# Born effective charges of ScAlN₂ with VASP at least cost

## What is needed

The system is ScAlN₂ in space group I4₁/amd, with 8 atoms in the cell and a structure taken from a computed database. Scandium aluminium nitride is used in semiconductor technology as a piezoelectric film in radio-frequency filters, but in its wurtzite form; the phase studied here has inversion symmetry and cannot be piezoelectric. Each point is a density-functional perturbation calculation in VASP 6.6.1 with the PBE functional and PAW potentials, the ions held fixed. It yields the Born effective charges, which state how strongly a displaced atom changes the polarization. The largest of them, as the mean of its diagonal, is to lie within 0.1 e of the converged value. Infrared intensities grow with the square of these charges, so a relative error in the charge roughly doubles in the intensity.

## Approach

Inversion symmetry does not rule out infrared-active modes, and fixed ions are what the definition of a Born charge requires, so structure and quantity fit together. For nitrogen and a scandium potential with semicore states, a practitioner would start near 500 eV with a 6×6×6 mesh. The mesh is the likelier limit: the response to a field involves derivatives of the orbitals with respect to k, and PBE makes gaps too small, which sharpens that dependence. A closed gap would make the charges meaningless. Mesh and cutoff should act almost independently, so the mesh is reduced first and the cutoff is then lowered on the coarsest mesh that suffices. That second series contains the final combination itself, which can be compared directly with a much tighter point.

## Run 1: How coarse a mesh suffices

Five meshes at 500 eV bracket the customary 6×6×6, and a point at 800 eV with 7×7×7 tests that starting level. Tight EDIFF and small smearing keep other errors out of the comparison.

Fixed here: EDIFF 1e-08 eV; PREC Accurate; LREAL .FALSE.; SIGMA 0.01 eV.

| ENCUT | k mesh | plane waves | irreducible k points | largest Born effective charge (mean of the diagonal) (e) | iterations | CPU time | host |
| --- | --- | --- | --- | --- | --- | --- | --- |
| 500 eV | 3×3×3 | 2076 | 6 | 4.570 | 155 | 3.6 min | B |
| 500 eV | 4×4×4 | 2092 | 13 | 4.260 | 155 | 7.3 min | A |
| 500 eV | 5×5×5 | 2081 | 18 | 4.178 | 154 | 9.3 min | B |
| 500 eV | 6×6×6 | 2084 | 30 | 4.154 | 150 | 16 min | A |
| 500 eV | 8×8×8 | 2092 | – | – | 102, timeout | – | A |
| 800 eV | 7×7×7 | 4192 | – | – | 83, timeout | – | B |

Held in all points of the grid: smearing (ISMEAR) Gaussian (0); LASPH .TRUE.; NELM 100; ALGO Normal.

Program: VASP 6.6.1. Hardware: 1 MPI rank on hosts of several kinds (A: AMD EPYC 9R14 (Zen 4); B: AMD EPYC 9R45 (Zen 5)), shared host, where equal work scatters by about 50 % in time.

In all rows, bands: 29.

Warnings, from the program or from our checks of its output: a run of this point has no measured time (row 6).

The charge falls with each denser mesh, and the steps shrink to roughly a quarter each time. At 500 eV, 4×4×4 is still 0.106 e above 6×6×6 and just misses the tolerance, while 5×5×5 is only 0.023 e above it. If the steps keep shrinking like this, little is left beyond 6×6×6. Both denser runs hit the time limit, so neither the tail of the mesh series nor the cutoff has been checked yet.

## Run 2: Lowering the cutoff

The cutoff is lowered from 400 to 250 eV on 5×5×5, the coarsest mesh within tolerance. Two cheaper checks replace the lost ones: 600 eV on 4×4×4 for the basis, 7×7×7 at 400 eV for the mesh.

Fixed here: EDIFF 1e-08 eV; PREC Accurate; LREAL .FALSE.; SIGMA 0.01 eV.

| ENCUT | k mesh | plane waves | irreducible k points | largest Born effective charge (mean of the diagonal) (e) | iterations | CPU time | host |
| --- | --- | --- | --- | --- | --- | --- | --- |
| 250 eV | 5×5×5 | 755 | 18 | 4.184 | 149 | 3.1 min | B |
| 300 eV | 5×5×5 | 991 | 18 | 4.153 | 149 | 4.5 min | B |
| 350 eV | 5×5×5 | 1234 | 18 | 4.163 | 152 | 4.1 min | B |
| 400 eV | 5×5×5 | 1493 | 18 | 4.173 | 150 | 7.2 min | A |
| 600 eV | 4×4×4 | 2740 | 13 | 4.260 | 152 | 8.8 min | B |
| 400 eV | 7×7×7 | 1493 | 40 | 4.144 | 143 | 14 min | B |

In the order of the rows, peak memory: 0.18, 0.22, 0.23, 0.29, 0.37, 0.42 GiB.

From 500 to 600 eV the charge on 4×4×4 does not move, so 500 eV is a sound basis. On 5×5×5, 300 eV is only 0.025 e below it. The still smaller deviation at 250 eV breaks the trend and looks accidental. Against 400 eV with 7×7×7, 300 eV with 5×5×5 is 0.009 e high, helped by opposite errors of mesh and cutoff, each well within tolerance.

## Run 3: Fewer iterations, coarser grids

About 150 iterations a run make EDIFF the next place to save. It is loosened stepwise at 350 eV on 6×6×6, where mesh and cutoff errors are small; PREC Normal is tried against the same tight point.

Other settings: ENCUT 350 eV; k mesh 6×6×6; LREAL .FALSE.; SIGMA 0.01 eV.

| EDIFF | PREC | largest Born effective charge (mean of the diagonal) (e) | iterations | CPU time | host |
| --- | --- | --- | --- | --- | --- |
| 1e-04 eV | Accurate | 4.140 | 105 | 4.1 min | B |
| 1e-05 eV | Accurate | 4.140 | 117 | 5.5 min | B |
| 1e-06 eV | Accurate | 4.140 | 133 | 5.4 min | B |
| 1e-08 eV | Accurate | 4.140 | 148 | 6.9 min | A |
| 1e-08 eV | Normal | 4.140 | 149 | 3.8 min | B |

Loosening EDIFF from 1e-08 to 1e-04 eV leaves the charge at 4.140 e and saves almost a third of the iterations. PREC Normal doesn't change it either, and its coarser FFT grid should make each iteration cheaper. The tight point ran on another kind of host, and against the rows on the same host the gain stays below a factor of two, so it is likely but not proven.

The adopted point is 300 eV with 5×5×5 and EDIFF 1e-08 eV. Compared with 500 eV and 6×6×6, it needs under half the plane waves and 18 instead of 30 k points. Its mesh and cutoff errors are each a few hundredths of an e, so the tolerance would hold even if they added up. The 800 eV comparison timed out, leaving the cutoff checked up to 600 eV, on 4×4×4 only. A looser EDIFF should save time here too, but that combination is untested.

## Extrapolation before the check

At 500 eV the last mesh steps are −0.082 and −0.023 e, a ratio of about 0.28. If the steps keep shrinking at that rate, the rest of the series adds −0.023 × 0.28 / (1 − 0.28) ≈ −0.009 e. From 500 to 600 eV the charge on 4×4×4 doesn't change, so no cutoff correction is applied.

Largest Born effective charge: 4.154 − 0.009 = 4.145 e, with an error bar of ±0.01 e. The bar covers the whole extrapolated tail and a small remaining cutoff error. As a cross-check, 400 eV with 7×7×7 gives 4.144 e; adding the 0.005 e by which 400 eV falls short of 500 eV on 5×5×5 makes 4.149 e, within the bar.

## Check against a tighter reference

The choice is now set against results that were kept out of sight during the study: a reference run, and the rest of a grid of 37 points, of which 17 were used above.

|  | ENCUT | k mesh | plane waves | irreducible k points | largest Born effective charge (mean of the diagonal) (e) | iterations | CPU time | host |
| --- | --- | --- | --- | --- | --- | --- | --- | --- |
| reference run | 800 eV | 8×8×8 | 4214 | 59 | 4.146 | 158 | 60 min | B |
| adopted | 300 eV | 5×5×5 | 991 | 18 | 4.153, +0.006 | 149 | 4.5 min | B |

Alike in these rows: EDIFF 1e-08 eV; PREC Accurate; LREAL .FALSE.; SIGMA 0.01 eV.

Differences are taken against the reference run. Against it the adopted point is off by less than the tolerance. 23 of the 37 points lie within the tolerance. The reference run took 13 times the adopted point's time. The grid point whose settings come closest to the reference's (it has ENCUT 500 eV, k mesh 6×6×6) differs from it by +0.008 e. A further 1 point that was run is left out of the grid: settings that had no effect, changed the model, met a known fault of the program or were cut off by the clock. All points used took 1.7 h of CPU time.

## Conclusion

The adopted settings, 300 eV with 5×5×5, meet the target for the largest mean Born charge of this cell. Infrared intensities also need the other atoms' charges, their single components and the vibrational modes, none of which were checked. Since 300 eV lies below the nitrogen potential's default cutoff of about 400 eV, it should not be carried over to forces or relaxation untested. The electronic dielectric constant comes out at 8.123 instead of 7.985, nearly 2 % high, which matters if it is used for the splitting of polar modes.

The charge is 0.006 e above the reference, closer than the settings deserve: a mesh error of about +0.03 e meets a cutoff error of about −0.025 e. The estimate of 4.145 ± 0.01 e contains the reference value of 4.146 e.

The mesh was the main limit. With 4×4×4, 300 eV still passes at +0.092 e, but only because the low cutoff offsets part of the mesh error; 500 and 600 eV both fail there. From 300 eV up, mesh and cutoff act almost independently. At 250 eV the cutoff error changes with the mesh, yet 5×5×5 to 7×7×7 all stay within tolerance, so rejecting it was cautious and gave up a saving of about a quarter of the plane waves.

The tight EDIFF was more than the charge needed on 6×6×6. Whether 1e-04 eV or PREC Normal also suffices at the adopted cutoff and mesh is not settled. At 350 eV with 6×6×6, a smearing of 0.1 eV gives the same deviation of −0.006 e as 0.01 eV, which points to an open gap on that mesh. Four of the 37 grid points timed out, so they count as neither pass nor fail.
